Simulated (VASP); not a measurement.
# A VASP study of FeP (r2SCAN): structure first, properties next, part 4 of 7

Wanted: the relaxed cell of FeP and its properties. The start is a cell from a database of measured crystal structures.

VASP 6.6.1; r2SCAN, spin-polarised from a ferromagnetic start; plane waves and PAW (Fe, P).

Still holding for the runs below: The magnetic state follows from one typed start and may not be the lowest. Experiment finds antiferromagnetic order in this phase (a transition is listed at 120 K, arxiv:2003.10968), so this ferromagnetic run describes another state.

So far, moment of the cell, from the last line of the log (μB): step 2 (full relaxation (r2SCAN)) 1.94.

## (6) Total and projected DOS (r2SCAN)

Here the states are counted by energy and projected on the atoms. The mesh is finer than in the run before.

INCAR

```
SYSTEM = FeP
PREC = Accurate
ENCUT = 400
EDIFF = 1E-06
NELM = 100
ISMEAR = -5
SIGMA = 0.05
LREAL = .FALSE.
ALGO = Normal
METAGGA = R2SCAN
LASPH = .TRUE.
NBANDS = 52
ISPIN = 2
MAGMOM = 0.545 0.545 0.545 0.545 -0.023 -0.023 -0.023 -0.023
LMAXMIX = 4
LORBIT = 11
LWAVE = .FALSE.
LCHARG = .FALSE.
KPAR = 4
NEDOS = 2001
```

POSCAR

```
FeP
1.0
    5.1333193509      0.0000000000      0.0000000000
    0.0000000000      3.0389749313      0.0000000000
    0.0000000000      0.0000000000      5.7100372204
Fe P
4 4
Direct
    0.0011990440      0.7500000000      0.2014574604
    0.9988009560      0.2500000000      0.7985425396
    0.4988009560      0.2500000000      0.7014574604
    0.5011990440      0.7500000000      0.2985425396
    0.8096038199      0.7500000000      0.5674199186
    0.1903961801      0.2500000000      0.4325800814
    0.6903961801      0.2500000000      0.0674199186
    0.3096038199      0.7500000000      0.9325800814
```

KPOINTS

```
Automatic mesh
0
Gamma
6 9 5
0 0 0
```

PAW data sets: Fe and P (PBE family, release 64).

Started as:

```console
$ mpirun -np 4 vasp_std
```

What it wrote:

```text
[... set-up lines as in an earlier step ...]
 entering main loop
       N       E                     dE             d eps       ncg     rms          rms(c)
DAV:   1     0.337150131031E+03    0.33715E+03   -0.17300E+04 12488   0.950E+02
DAV:   2    -0.724714310232E+02   -0.40962E+03   -0.37242E+03 12596   0.268E+02
DAV:   3    -0.110355711087E+03   -0.37884E+02   -0.34748E+02 14168   0.922E+01
DAV:   4    -0.111792845242E+03   -0.14371E+01   -0.14205E+01 15420   0.184E+01
DAV:   5    -0.111832320792E+03   -0.39476E-01   -0.39435E-01 15192   0.273E+00    0.385E+01
DAV:   6    -0.109659737956E+03    0.21726E+01   -0.57261E+01 15132   0.108E+02    0.320E+01
DAV:   7    -0.964295074210E+02    0.13230E+02   -0.29612E+01 15060   0.783E+01    0.101E+01
DAV:   8    -0.967618010946E+02   -0.33229E+00   -0.21485E+00 15088   0.625E+00    0.467E+00
DAV:   9    -0.966725224688E+02    0.89279E-01   -0.17548E-01 17052   0.524E+00    0.155E+00
DAV:  10    -0.966784224821E+02   -0.59000E-02   -0.42845E-02 18508   0.110E+00    0.665E-01
DAV:  11    -0.966806078227E+02   -0.21853E-02   -0.32643E-03 16300   0.432E-01    0.261E-01
DAV:  12    -0.966812515950E+02   -0.64377E-03   -0.10394E-03 15624   0.194E-01    0.123E-01
DAV:  13    -0.966812915403E+02   -0.39945E-04   -0.14465E-04 14900   0.867E-02    0.705E-02
DAV:  14    -0.966812868997E+02    0.46406E-05   -0.12594E-05 16068   0.306E-02    0.285E-02
DAV:  15    -0.966812787660E+02    0.81337E-05   -0.76772E-06 17364   0.308E-02    0.101E-02
DAV:  16    -0.966812782826E+02    0.48342E-06   -0.23704E-06  9932   0.108E-02
   1 F= -.96681278E+02 E0= -.96681278E+02  d E =0.000000E+00  mag=     1.9587
 -----------------------------------------------------------------------------
|                                                                             |
|           W    W    AA    RRRRR   N    N  II  N    N   GGGG   !!!           |
|           W    W   A  A   R    R  NN   N  II  NN   N  G    G  !!!           |
|           W    W  A    A  R    R  N N  N  II  N N  N  G       !!!           |
|           W WW W  AAAAAA  RRRRR   N  N N  II  N  N N  G  GGG   !            |
|           WW  WW  A    A  R   R   N   NN  II  N   NN  G    G                |
|           W    W  A    A  R    R  N    N  II  N    N   GGGG   !!!           |
|                                                                             |
|     Tetrahedron method does not include variations of the Fermi             |
|     occupations, so forces and stress will be inaccurate. We suggest        |
|     using a different smearing scheme ISMEAR = 1 or 2 for metals in         |
|     relaxations.                                                            |
|                                                                             |
 -----------------------------------------------------------------------------
```

It took 2.1 min on 4 MPI ranks of Intel Xeon 6975P-C (Granite Rapids), shared host; peak memory 1.5 GiB; 7.5 min of CPU time.

OUTCAR, selected parts (step 6):

```text
   k-points           NKPTS =     60   k-points in BZ     NKDIM =     60   number of bands    NBANDS=     52

   NELECT =      52.0000    total number of electrons

 E-fermi :   9.7743

 spin component 1
 k-point     1 :       0.0000    0.0000    0.0000
  band No.  band energies     occupation
    ...
     23       8.6698      1.00000
     24       8.7200      1.00000
     25       8.7535      1.00000
     26       9.0711      1.00000
     27       9.0780      1.06177
     28       9.9266      0.00000
     29      11.1625      0.00000
     30      11.4145      0.00000
     31      12.9520      0.00000
     32      13.0818      0.00000
    ...

 k-point     2 :       0.1667    0.0000    0.0000
  band No.  band energies     occupation
    ...
     23       8.5681      1.00000
     24       8.7428      1.00000
     25       9.0229      1.00000
     26       9.0688      1.00000
     27       9.4557      0.91630
     28       9.9732      0.00000
     29      11.5002      0.00000
     30      11.5518      0.00000
     31      12.4465      0.00000
     32      13.1917      0.00000
    ...

  Total       -0.2934748      0.2064595     -0.0846464      0.0000000      0.0000000      0.0000000
  in kB       -5.2785793      3.7134804     -1.5224911      0.0000000      0.0000000      0.0000000
  external PRESSURE =      -1.0291966 kB  Pullay stress =       0.0000000 kB

 POSITION                                       TOTAL-FORCE (eV/Angst)
 -----------------------------------------------------------------------------------
      0.00616      2.27923      1.15033        -0.015228      0.000000     -0.004752
      5.12716      0.75974      4.55971         0.015228      0.000000      0.004752
      2.56050      0.75974      4.00535         0.015228     -0.000000     -0.004752
      2.57281      2.27923      1.70469        -0.015228     -0.000000      0.004752
      4.15595      2.27923      3.23999         0.002617      0.000000      0.002401
      0.97736      0.75974      2.47005        -0.002617      0.000000     -0.002401
      3.54402      0.75974      0.38497        -0.002617      0.000000      0.002401
      1.58930      2.27923      5.32507         0.002617      0.000000     -0.002401
 -----------------------------------------------------------------------------------
    total drift:                                0.000000     -0.000000     -0.000000

  FREE ENERGIE OF THE ION-ELECTRON SYSTEM (eV)
  ---------------------------------------------------
  free  energy   TOTEN  =       -96.6812782826 eV

  energy  without entropy=      -96.6812782826  energy(sigma->0) =      -96.68127828

 magnetization (x)
# of ion       s       p       d       tot
------------------------------------------
    1        0.006  -0.000   0.543   0.549
    2        0.006  -0.000   0.543   0.549
    3        0.006  -0.000   0.543   0.549
    4        0.006  -0.000   0.543   0.549
    5       -0.003  -0.020   0.000  -0.023
    6       -0.003  -0.020   0.000  -0.023
    7       -0.003  -0.020   0.000  -0.023
    8       -0.003  -0.020   0.000  -0.023
--------------------------------------------------
tot          0.014  -0.083   2.171   2.101

[... 7 parts as in an earlier step ...]

[... 14 further parts left out ...]
```

With tetrahedra the forces and stress of a metal are not exact derivatives of the energy.

This step gave:

| Property | Result |
| --- | --- |
| irreducible k-points | 60 |
| free energy (TOTEN) | -96.6813 eV |
| Fermi energy | 9.774 eV |
| pressure | -0.1029 GPa |
| moment of the cell, from the last line of the log | 1.959 μB |
| DOS at the Fermi level, one point of the energy grid | 2.123 states/eV/cell |

The density of states has structure finer than the step of the table below, so its rows give means over 0.5 eV, whole bins alone (the curve runs from -12.0 to 2.88 eV). Peaks (eV: height): total up -3.76: 6.27, -2.38: 5.90, -1.16: 7.77, -0.87: 7.36; total down -3.83: 5.11, -1.74: 4.71, -1.01: 5.39, -0.65: 6.60; Fe d up -2.67: 4.20, -2.38: 4.79, -1.16: 6.93, -0.87: 6.49; Fe d down -1.74: 3.84, -1.01: 4.65, -0.65: 5.89, 0.65: 3.45; P p up -7.58: 0.553, -4.62: 0.779, -4.33: 0.949, -3.76: 1.02.

States under -12.0 eV and over 2.9 eV are left out. Table of density of states by energy, zero at the Fermi level; means over each step; 7 of 12 lines; values in states/eV/cell:

```
energy (eV)  total up  total down  Fe d up  Fe d down  P p up  P p down  Fe p up
      -11.5      2.09        2.16    0.194      0.196  0.0405    0.0405    0.164
      -11.0      1.15       0.963    0.142      0.116  0.0150    0.0124   0.0844
      -10.5         0           0        0          0       0         0        0
      -10.0         0           0        0          0       0         0        0
       -9.5         0           0        0          0       0         0        0
       -9.0         0           0        0          0       0         0        0
       -8.5    0.0868      0.0906   0.0112     0.0104  0.0212    0.0226  0.00359
       -8.0      1.07        1.03    0.160      0.137   0.270     0.266   0.0653
       -7.5      1.78        1.74    0.291      0.251   0.454     0.457    0.124
       -7.0      1.63        1.58    0.325      0.272   0.409     0.412    0.112
       -6.5      1.41        1.31    0.344      0.279   0.352     0.343   0.0944
       -6.0      1.32        1.34    0.358      0.306   0.320     0.347   0.0929
       -5.5      1.86        1.63    0.581      0.432   0.456     0.430    0.151
       -5.0      2.06        1.82    0.764      0.555   0.481     0.470    0.163
       -4.5      3.51        2.56     1.66      0.990   0.743     0.630    0.233
       -4.0      4.16        3.83     2.15       1.68   0.750     0.888    0.320
       -3.5      4.09        3.63     2.32       1.68   0.564     0.689    0.344
       -3.0      2.40        2.79     1.71       1.67   0.168     0.323    0.106
       -2.5      4.52        2.47     3.61       1.80   0.157     0.128    0.110
       -2.0      3.27        3.72     2.73       2.95  0.0973    0.0981   0.0569
       -1.5      4.34        3.14     3.80       2.59  0.0821    0.0771   0.0627
       -1.0      6.45        4.15     5.72       3.60   0.143    0.0613    0.120
       -0.5      1.45        4.11     1.18       3.66  0.0663    0.0550   0.0575
        0.0     0.857        1.61    0.631       1.41  0.0687    0.0479   0.0428
        0.5      1.65        2.15     1.27       1.89   0.130    0.0689   0.0517
        1.0      2.10        2.58     1.49       2.12   0.213     0.152   0.0846
        1.5      1.72        2.69     1.06       2.04   0.234     0.223   0.0806
        2.0      2.47        2.35     1.42       1.51   0.356     0.302   0.0968
        2.5      1.49        2.44    0.716       1.43   0.296     0.349   0.0653
```

The finer mesh and the other smearing move the Fermi level by +0.00 eV from the 4×6×4 run, a small shift, which tests the Fermi level alone. Of the states within 0.3 eV of the Fermi level, the largest shares in the PAW spheres are Fe d 83 %. The rest lies in smaller channels or between the spheres.

(Continued in part 5 of 7.)

[Lines on the potential files, build, host, timing and source positions are cut from VASP's logs without a mark.]

[Logs are printed without paths, hosts, clocks, repeated set-up lines and the standing remarks that a program may print on its own settings, such as how far it seeks lower states.]

[Hosts, paths, dates, database ids (printed as entryN), source tags and the programs' standing remarks are cut or masked in the printed files.]

[A measured line is paired with the nearest computed mode of its activity, which favours agreement.]

[In band tables of VASP the shares of atoms and orbitals are scaled to a sum of 1 inside the atoms' spheres.]
